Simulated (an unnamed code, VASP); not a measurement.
# EuS: VASP beside the unnamed code

Wanted: the spread between two codes on one cell, functional and k mesh. The cell comes out of the VASP series on this material, whose earlier steps may have relaxed, scaled or displaced it; both programs get it as it stands.

Program: the unnamed code. Level of theory: plane waves, with VASP 6.6.1 beside it; relaxation of cell and atoms at LDA, DFT+U. Results are calculated unless marked as measured.

### Step 1. The starting structure

It takes space group Fm-3m (No. 225, cubic). The conventional cell has a = 5.807 Å, b = 5.807 Å, c = 5.807 Å, α = 90.00°, β = 90.00°, γ = 90.00°. Eu has 6 S at 2.90 Å nearest. S has 6 Eu at 2.90 Å nearest. Farther neighbours and most contacts between anions are not listed.

As a file:

```cif
data_structure
_symmetry_space_group_name_H-M 'Fm-3m'
_symmetry_Int_Tables_number 225
_cell_length_a 5.8072
_cell_length_b 5.8072
_cell_length_c 5.8072
_cell_angle_alpha 90.000
_cell_angle_beta 90.000
_cell_angle_gamma 90.000
_cell_volume 195.84
loop_
_atom_site_label
_atom_site_type_symbol
_atom_site_symmetry_multiplicity
_atom_site_Wyckoff_symbol
_atom_site_fract_x
_atom_site_fract_y
_atom_site_fract_z
_atom_site_occupancy
Eu1 Eu 4 a 0.00000 0.00000 0.00000 1
S1 S 4 b 0.50000 0.00000 0.00000 1
```

### Step 2. VASP: relaxation of cell and atoms, LDA, DFT+U

The relaxed volume is the usual yardstick between codes: its relative difference is about their pressure difference at one cell divided by the bulk modulus.

Lines of VASP's logs that name or quote its potential files are left out.

INCAR

```
SYSTEM = EuS
PREC = Accurate
ENCUT = 450
EDIFF = 1E-06
NELM = 150
ISMEAR = 0
SIGMA = 0.05
LREAL = .FALSE.
ALGO = Normal
GGA = CA
NBANDS = 23
ISPIN = 2
MAGMOM = 7 0
LDAU = .TRUE.
LDAUTYPE = 2
LDAUL = 3 -1
LDAUU = 6 0
LDAUJ = 0 0
LDAUPRINT = 1
LASPH = .TRUE.
LMAXMIX = 6
AMIX = 0.2
BMIX = 1E-04
AMIX_MAG = 0.8
BMIX_MAG = 1E-04
LORBIT = 11
LWAVE = .FALSE.
LCHARG = .FALSE.
KPAR = 4
IBRION = 2
NSW = 50
ISIF = 3
EDIFFG = -0.006
```

POSCAR

```
EuS
1.0
    0.0000000000      2.9035945103      2.9035945103
    2.9035945103      0.0000000000      2.9035945103
    2.9035945103      2.9035945103      0.0000000000
Eu S
1 1
Direct
    0.0000000000      0.0000000000      0.0000000000
    0.5000000000      0.5000000000      0.5000000000
```

KPOINTS

```
Automatic mesh
0
Gamma
10 10 10
0 0 0
```

The projector-augmented-wave data sets are Eu and S (PBE family, release 64).

The run is started by

```console
> mpirun -np 4 vasp_std
```

Numbers of over 12 decimals in the logs are rounded to 6 here.

What it wrote:

```text
[banner, memory and clock lines left out]
running    4 mpi-ranks, on    1 nodes
 distrk:  each k-point on    1 cores,    4 groups
 distr:  one band on    1 cores,    1 groups

 POSCAR found type information on POSCAR EuS
 POSCAR found :  2 types and       2 ions
|                                                                             |
|               ----> ADVICE to this user running VASP <----                  |
|                                                                             |
|     You enforced a specific xc type in the INCAR file but a different       |
|     [... a line on the potential file left out ...]
|     I HOPE YOU KNOW WHAT YOU ARE DOING!                                     |
|                                                                             |

 LDA part: xc-table for (Slater(with rela. corr.)+CA(PZ))
 , standard interpolation
 POSCAR, INCAR and KPOINTS ok, starting setup
 FFT: planning ... GRIDC
 FFT: planning ... GRID_SOFT
 FFT: planning ... GRID
 WAVECAR not read
 entering main loop
       N       E                     dE             d eps       ncg     rms          rms(c)
DAV:   1     0.133340995681E+03    0.13334E+03   -0.80415E+03  6212   0.381E+03
DAV:   2     0.418796431440E+01   -0.12915E+03   -0.11405E+03  6120   0.380E+02
DAV:   3    -0.118211311785E+02   -0.16009E+02   -0.15738E+02  6367   0.932E+01
DAV:   4    -0.141492452817E+02   -0.23281E+01   -0.23127E+01  8191   0.208E+01
DAV:   5    -0.142259849884E+02   -0.76740E-01   -0.76692E-01  7033   0.525E+00    0.325E+01
DAV:   6    -0.198485683947E+02   -0.56226E+01   -0.98175E-01  6802   0.195E+01    0.182E+01
DAV:   7    -0.197852249201E+02    0.63343E-01   -0.83566E-01  6857   0.180E+01    0.132E+01
DAV:   8    -0.197826512730E+02    0.25736E-02   -0.24037E-01  7653   0.959E+00    0.104E+01
DAV:   9    -0.197819349721E+02    0.71630E-03   -0.19413E-02  7461   0.145E+00    0.663E+00
DAV:  10    -0.197840670397E+02   -0.21321E-02   -0.64544E-03  7377   0.850E-01    0.286E+00
DAV:  11    -0.197829369249E+02    0.11301E-02   -0.80223E-03  7081   0.147E+00    0.351E-01
DAV:  12    -0.197829018731E+02    0.35052E-04   -0.43313E-04  7926   0.201E-01    0.244E-01
DAV:  13    -0.197828936701E+02    0.82030E-05   -0.88696E-05  7585   0.176E-01    0.128E-01
DAV:  14    -0.197828922757E+02    0.13944E-05   -0.16317E-05  7505   0.355E-02    0.900E-02
DAV:  15    -0.197828907020E+02    0.15737E-05   -0.34363E-06  6074   0.285E-02    0.277E-02
DAV:  16    -0.197828907225E+02   -0.20586E-07   -0.51083E-07  3827   0.142E-02
   1 F= -.19782891E+02 E0= -.19782868E+02  d E =-.197829E+02  mag=     7.0000
[... from here on, the cycles between the ionic steps are left out ...]
   2 F= -.19782916E+02 E0= -.19782892E+02  d E =-.249427E-04  mag=     7.0000
   3 F= -.19782937E+02 E0= -.19782914E+02  d E =-.461909E-04  mag=     7.0000
  30 F= -.19782899E+02 E0= -.19782876E+02  d E =0.329491E-04  mag=     7.0000
  31 F= -.19782913E+02 E0= -.19782890E+02  d E =0.185825E-04  mag=     7.0000
  32 F= -.19782916E+02 E0= -.19782893E+02  d E =0.157350E-04  mag=     7.0000
  33 F= -.19782917E+02 E0= -.19782894E+02  d E =0.145994E-04  mag=     7.0000
  34 F= -.19782917E+02 E0= -.19782895E+02  d E =0.142081E-04  mag=     7.0000
  35 F= -.19782920E+02 E0= -.19782897E+02  d E =-.249839E-05  mag=     7.0000
  36 F= -.19782927E+02 E0= -.19782904E+02  d E =-.952543E-05  mag=     7.0000
  37 F= -.19782932E+02 E0= -.19782909E+02  d E =-.149768E-04  mag=     7.0000
  38 F= -.19782932E+02 E0= -.19782909E+02  d E =-.143076E-04  mag=     7.0000
  39 F= -.19782930E+02 E0= -.19782907E+02  d E =-.126855E-04  mag=     7.0000
  40 F= -.19782928E+02 E0= -.19782905E+02  d E =-.106776E-04  mag=     7.0000
  41 F= -.19782927E+02 E0= -.19782904E+02  d E =-.979686E-05  mag=     7.0000
  42 F= -.19782926E+02 E0= -.19782904E+02  d E =-.916389E-05  mag=     7.0000
 curvature:  -0.01 expect dE=-0.157E-06 dE for cont linesearch -0.157E-06
 ZBRENT: bisectioning
 opt :   0.0983  next Energy=   -19.782927 (dE=-0.929E-05)
 bond charge predicted
       N       E                     dE             d eps       ncg     rms          rms(c)
DAV:   1    -0.197829265442E+02    0.62168E-06   -0.69752E-07  2284   0.152E-02    0.330E-02
DAV:   2    -0.197829262188E+02    0.32538E-06   -0.66212E-07  2756   0.220E-02
  43 F= -.19782926E+02 E0= -.19782904E+02  d E =-.895086E-05  mag=     7.0000
 curvature:  -0.01 expect dE=-0.562E-07 dE for cont linesearch -0.562E-07
 trial: gam= 0.00000 g(F)=  0.285E-60 g(S)=  0.510E-05 ort =-0.395E-04 (trialstep = 0.386E-01)
 search vector abs. value=  0.510E-05
 reached required accuracy - stopping structural energy minimisation
```

Parts of OUTCAR (step 2):

```text
ion  position               nearest neighbor table
   1  0.000  0.000  0.000-   2 2.90   2 2.90   2 2.90   2 2.90   2 2.90   2 2.90
   2  0.500  0.500  0.500-   1 2.90   1 2.90   1 2.90   1 2.90   1 2.90   1 2.90

  LATTYP: Found a face centered cubic cell.
 ALAT       =     5.8071890206

 Subroutine GETGRP returns: Found 48 space group operations
 (whereof 48 operations were pure point group operations)

The static configuration has the point symmetry O_h .

 Found     47 irreducible k-points:

   k-points           NKPTS =     47   k-points in BZ     NKDIM =     47   number of bands    NBANDS=     23

   dimension x,y,z NGX =    28 NGY =   28 NGZ =   28
   dimension x,y,z NGXF=    56 NGYF=   56 NGZF=   56

   ENCUT  =  450.0 eV  33.07 Ry    5.75 a.u.   7.10  7.10  7.10*2*pi/ulx,y,z

   NELECT =      23.0000    total number of electrons

 k-points in reciprocal lattice and weights: Automatic mesh
   0.00000000  0.00000000  0.00000000       0.001
   0.10000000  0.00000000  0.00000000       0.008
   0.20000000  0.00000000  0.00000000       0.008
   0.30000000  0.00000000  0.00000000       0.008
   0.40000000  0.00000000  0.00000000       0.008
   0.50000000  0.00000000  0.00000000       0.004
   0.10000000  0.10000000  0.00000000       0.006
   0.20000000  0.10000000  0.00000000       0.024
   0.30000000  0.10000000  0.00000000       0.024
[...]
-0.30000000  0.40000000  0.20000000       0.024
  -0.30000000  0.50000000  0.20000000       0.012

atom =   1  type =  1  l = 3

 onsite density matrix

spin component  1

  0.9700  0.0000 -0.0021 -0.0000  0.0000  0.0000 -0.0000
  0.0000  0.9722  0.0000 -0.0000  0.0000  0.0000 -0.0000
 -0.0021  0.0000  0.9711 -0.0000 -0.0000  0.0000 -0.0000
 -0.0000 -0.0000 -0.0000  0.9684 -0.0000 -0.0000  0.0000
  0.0000  0.0000 -0.0000 -0.0000  0.9711  0.0000  0.0021
  0.0000  0.0000  0.0000 -0.0000  0.0000  0.9727  0.0000
 -0.0000 -0.0000 -0.0000  0.0000  0.0021  0.0000  0.9700

spin component  2

  0.0024 -0.0000  0.0011 -0.0000  0.0000  0.0000 -0.0000
 -0.0000  0.0000  0.0000 -0.0000  0.0000 -0.0000  0.0000
  0.0011  0.0000  0.0018 -0.0000 -0.0000 -0.0000 -0.0000
 -0.0000 -0.0000 -0.0000  0.0033 -0.0000  0.0000  0.0000
  0.0000  0.0000 -0.0000 -0.0000  0.0018  0.0000 -0.0011
  0.0000 -0.0000 -0.0000  0.0000  0.0000  0.0010  0.0000
 -0.0000  0.0000 -0.0000  0.0000 -0.0011  0.0000  0.0024

 occupancies and eigenvectors

  o =  0.0000  v =  0.0000  0.0000  0.0000  0.0000  0.0000  0.0000  0.0000 -0.0000 -1.0000  0.0000 -0.0000  0.0000 -0.0000  0.0000      0.0000  0.0000  0.0000  0.0000  0.0000  0.0000  0.0000  0.0000  0.0000  0.0000  0.0000  0.0000  0.0000  0.0000
  o =  0.0010  v =  0.0000  0.0000  0.0000  0.0000  0.0000  0.0000  0.0000  0.0007 -0.0000 -0.0010  0.0000 -0.7906  0.0004 -0.6124      0.0000  0.0000  0.0000  0.0000  0.0000  0.0000  0.0000  0.0000  0.0000  0.0000  0.0000  0.0000  0.0000  0.0000
  o =  0.0010  v =  0.0000  0.0000  0.0000  0.0000  0.0000  0.0000  0.0000  0.6122 -0.0000 -0.7903  0.0000  0.0009 -0.0256  0.0007      0.0000  0.0000  0.0000  0.0000  0.0000  0.0000  0.0000  0.0000  0.0000  0.0000  0.0000  0.0000  0.0000  0.0000
[...]
o =  0.0033  v =  0.0000  0.0000  0.0000  0.0000  0.0000  0.0000  0.0000 -0.0105  0.0000 -0.0081 -0.9998  0.0089 -0.0000 -0.0115      0.0000  0.0000  0.0000  0.0000  0.0000  0.0000  0.0000  0.0000  0.0000  0.0000  0.0000  0.0000  0.0000  0.0000
  o =  0.0033  v =  0.0000  0.0000  0.0000  0.0000  0.0000  0.0000  0.0000  0.7905 -0.0000  0.6123 -0.0132  0.0006 -0.0000 -0.0008      0.0000  0.0000  0.0000  0.0000  0.0000  0.0000  0.0000  0.0000  0.0000  0.0000  0.0000  0.0000  0.0000  0.0000
  o =  0.9684  v =  0.0059 -0.0000  0.0046  0.9996 -0.0171 -0.0000  0.0220  0.0000  0.0000  0.0000  0.0000  0.0000  0.0000  0.0000      0.0000  0.0000  0.0000  0.0000  0.0000  0.0000  0.0000  0.0000  0.0000  0.0000  0.0000  0.0000  0.0000  0.0000
  o =  0.9684  v =  0.7905 -0.0000  0.6124 -0.0075 -0.0001 -0.0000  0.0001  0.0000  0.0000  0.0000  0.0000  0.0000  0.0000  0.0000      0.0000  0.0000  0.0000  0.0000  0.0000  0.0000  0.0000  0.0000  0.0000  0.0000  0.0000  0.0000  0.0000  0.0000
  o =  0.9684  v = -0.0002  0.0000 -0.0002 -0.0278 -0.6121  0.0000  0.7903  0.0000  0.0000  0.0000  0.0000  0.0000  0.0000  0.0000      0.0000  0.0000  0.0000  0.0000  0.0000  0.0000  0.0000  0.0000  0.0000  0.0000  0.0000  0.0000  0.0000  0.0000
  o =  0.9722  v =  0.0000  1.0000 -0.0000  0.0000 -0.0000 -0.0000 -0.0000  0.0000  0.0000  0.0000  0.0000  0.0000  0.0000  0.0000      0.0000  0.0000  0.0000  0.0000  0.0000  0.0000  0.0000  0.0000  0.0000  0.0000  0.0000  0.0000  0.0000  0.0000
  o =  0.9727  v =  0.0013 -0.0000 -0.0016 -0.0000  0.0123 -0.9999  0.0095  0.0000  0.0000  0.0000  0.0000  0.0000  0.0000  0.0000      0.0000  0.0000  0.0000  0.0000  0.0000  0.0000  0.0000  0.0000  0.0000  0.0000  0.0000  0.0000  0.0000  0.0000
  o =  0.9727  v = -0.6124  0.0000  0.7906  0.0000  0.0005 -0.0020  0.0004  0.0000  0.0000  0.0000  0.0000  0.0000  0.0000  0.0000      0.0000  0.0000  0.0000  0.0000  0.0000  0.0000  0.0000  0.0000  0.0000  0.0000  0.0000  0.0000  0.0000  0.0000
  o =  0.9727  v = -0.0004 -0.0000  0.0005  0.0000 -0.7905 -0.0155 -0.6123  0.0000  0.0000  0.0000  0.0000  0.0000  0.0000  0.0000      0.0000  0.0000  0.0000  0.0000  0.0000  0.0000  0.0000  0.0000  0.0000  0.0000  0.0000  0.0000  0.0000  0.0000

 average (electrostatic) potential at core
       1 -36.6474       2 -87.2840

 E-fermi :   3.5753

 spin component 1
 k-point     1 :       0.0000    0.0000    0.0000
  band No.  band energies     occupation
    ...
      8       1.3932      1.00000
      9       2.7740      1.00000
     10       2.9467      1.00000
     11       2.9467      1.00000
     12       2.9467      1.00000
     13       3.6238      0.08529
     14       3.6238      0.08529
     15       3.6238      0.08529
     16       5.5861      0.00000
     17       5.5861      0.00000
    ...

 k-point     2 :       0.1000    0.0000    0.0000
  band No.  band energies     occupation
    ...
     11       2.9296      1.00000
     12       2.9472      1.00000
     13       3.3945      1.00000
     14       3.4574      0.99958
     15       3.4574      0.99958
     16       5.6607      0.00000
     17       5.7948      0.00000
     18       5.7948      0.00000
     19       6.3294      0.00000
     20       7.0055      0.00000
    ...

 k-point     3 :       0.2000    0.0000    0.0000
  band No.  band energies     occupation
    ...
     11       2.8903      1.00000
     12       2.9486      1.00000
     13       3.1340      1.00000
     14       3.1938      1.00000
     15       3.1938      1.00000
     16       5.8552      0.00000
     17       6.3390      0.00000
     18       6.3390      0.00000
     19       7.5047      0.00000
     20       8.0481      0.00000
    ...

 k-point     4 :       0.3000    0.0000    0.0000
  band No.  band energies     occupation
    ...
     11       2.8494      1.00000
     12       2.9502      1.00000
     13       3.0032      1.00000
     14       3.0211      1.00000
     15       3.0211      1.00000
     16       6.2673      0.00000
     17       7.1371      0.00000
     18       7.1371      0.00000
     19       8.5771      0.00000
     20       9.3802      0.00000
    ...

 k-point     5 :       0.4000    0.0000    0.0000
  band No.  band energies     occupation
    ...
     11       2.8197      1.00000
     12       2.9386      1.00000
     13       2.9386      1.00000
     14       2.9514      1.00000
     15       2.9546      1.00000
     16       6.9404      0.00000
     17       8.0460      0.00000
     18       8.0460      0.00000
     19       8.7161      0.00000
     20      10.7168      0.00000
    ...

 k-point     6 :       0.5000    0.0000    0.0000
  band No.  band energies     occupation
    ...
     11       2.8086      1.00000
     12       2.9153      1.00000
     13       2.9153      1.00000
     14       2.9447      1.00000
     15       2.9519      1.00000
     16       7.6504      0.00000
     17       8.1030      0.00000
     18       8.5599      0.00000
     19       8.5599      0.00000
     20      11.4755      0.00000
    ...

  Total        0.0083938      0.0083938      0.0083938     -0.0000000     -0.0000000      0.0000000
  in kB        0.2750499      0.2750499      0.2750499     -0.0000000     -0.0000000      0.0000000
  external PRESSURE =       0.2750499 kB  Pullay stress =       0.0000000 kB

  energy-cutoff  :      450.00
  volume of cell :       48.89
      direct lattice vectors                 reciprocal lattice vectors
     0.000000000  2.902299917  2.902299917    -0.172277164  0.172277164  0.172277164
     2.902299917 -0.000000000  2.902299917     0.172277164 -0.172277164  0.172277164
     2.902299917  2.902299917  0.000000000     0.172277164  0.172277164 -0.172277164

 POSITION                                       TOTAL-FORCE (eV/Angst)
 -----------------------------------------------------------------------------------
      0.00000      0.00000      0.00000         0.000000      0.000000      0.000000
      2.90230      2.90230      2.90230        -0.000000     -0.000000     -0.000000
 -----------------------------------------------------------------------------------
    total drift:                               -0.000000      0.000000      0.000000

  FREE ENERGIE OF THE ION-ELECTRON SYSTEM (eV)
  ---------------------------------------------------
  free  energy   TOTEN  =       -19.7829262188 eV

  energy  without entropy=      -19.7828810178  energy(sigma->0) =      -19.78290362

 reached required accuracy - stopping structural energy minimisation

 total charge
# of ion       s       p       d       f       tot
--------------------------------------------------
    1        2.026   5.731   0.302   6.799  14.858
    2        1.310   2.432   0.000   0.000   3.742
--------------------------------------------------
tot          3.336   8.163   0.302   6.799  18.601

 magnetization (x)
# of ion       s       p       d       f       tot
--------------------------------------------------
    1       -0.010  -0.090   0.054   6.775   6.729
    2       -0.006  -0.054   0.000   0.000  -0.060
--------------------------------------------------
tot         -0.016  -0.143   0.054   6.775   6.669

[... 6 further parts left out ...]
```

The PAW data sets were made with PBE, a small mismatch for LDA. The run keeps the 48 symmetry operations of its start, so it cannot find a distortion of lower symmetry.

(Part 1 of 2 ends here.)

[Lines on the potential files, build, host, timing and source positions are cut from VASP's logs without a mark.]

[Logs are printed without paths, hosts, clocks, repeated set-up lines and the standing remarks that a program may print on its own settings, such as how far it seeks lower states.]

[Hosts, paths, dates, database ids (printed as entryN), source tags and the programs' standing remarks are cut or masked in the printed files.]
